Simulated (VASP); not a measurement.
A run of VASP 6.6.1:

INCAR

```
SYSTEM = Mg4Rh5
ALGO = Normal
DIPOL = 0.5 0.5 0.500
EDIFF = 1E-6
EDIFFG = -0.02
ENCUT = 520
GGA = RP
IBRION = 2
IDIPOL = 3
ISIF = 2
ISMEAR = -1
LASPH = .True.
LCHARG = .False.
LDIPOL = .True.
LREAL = .False.
LWAVE = .False.
NELM = 100
NSW = 60
PREC = Accurate
SIGMA = 0.05
```

KPOINTS

```
k-points
0
Gamma
  7 7 1
  0 0 0
```

POSCAR

```
Mg4Rh5
1.0
    3.0992000000      0.0000000000      0.0000000000
    0.0000000000      3.0992000000      0.0000000000
    0.0000000000      0.0000000000     27.3968000000
Rh Mg
5 4
Selective dynamics
Direct
    0.5000000000      0.5000000000      0.2737545991  F F F
    0.5000000000      0.5000000000      0.3868772995  F F F
    0.5000000000      0.5000000000      0.5000000000  T T T
    0.5000000000      0.5000000000      0.6131227005  T T T
    0.5000000000      0.5000000000      0.7262454009  T T T
    0.0000000000      0.0000000000      0.3303159493  F F F
    0.0000000000      0.0000000000      0.4434386498  F F F
    0.0000000000      0.0000000000      0.5565613502  T T T
    0.0000000000      0.0000000000      0.6696840507  T T T
```

Potentials or basis: VASP PAW PBE potentials, release 64 (Rh_pv, Mg).

The run is started by

```console
$ cat potpaw_PBE.64/Rh_pv/POTCAR potpaw_PBE.64/Mg/POTCAR > POTCAR
$ mpirun -np 1 vasp_std > vasp.out
```

Hardware: 1 thread of Intel(R) Xeon(R) Platinum 8375C CPU @ 2.90GHz (Ice Lake), with other jobs on the host.

Problem. Estimate the wall time of this run.

Solution. Wall time 27 min on 1 thread of Intel(R) Xeon(R) Platinum 8375C CPU @ 2.90GHz (Ice Lake), on a shared host, peak memory 0.4 GiB. Counts: scf iterations 217, k points 10, ion steps 15.
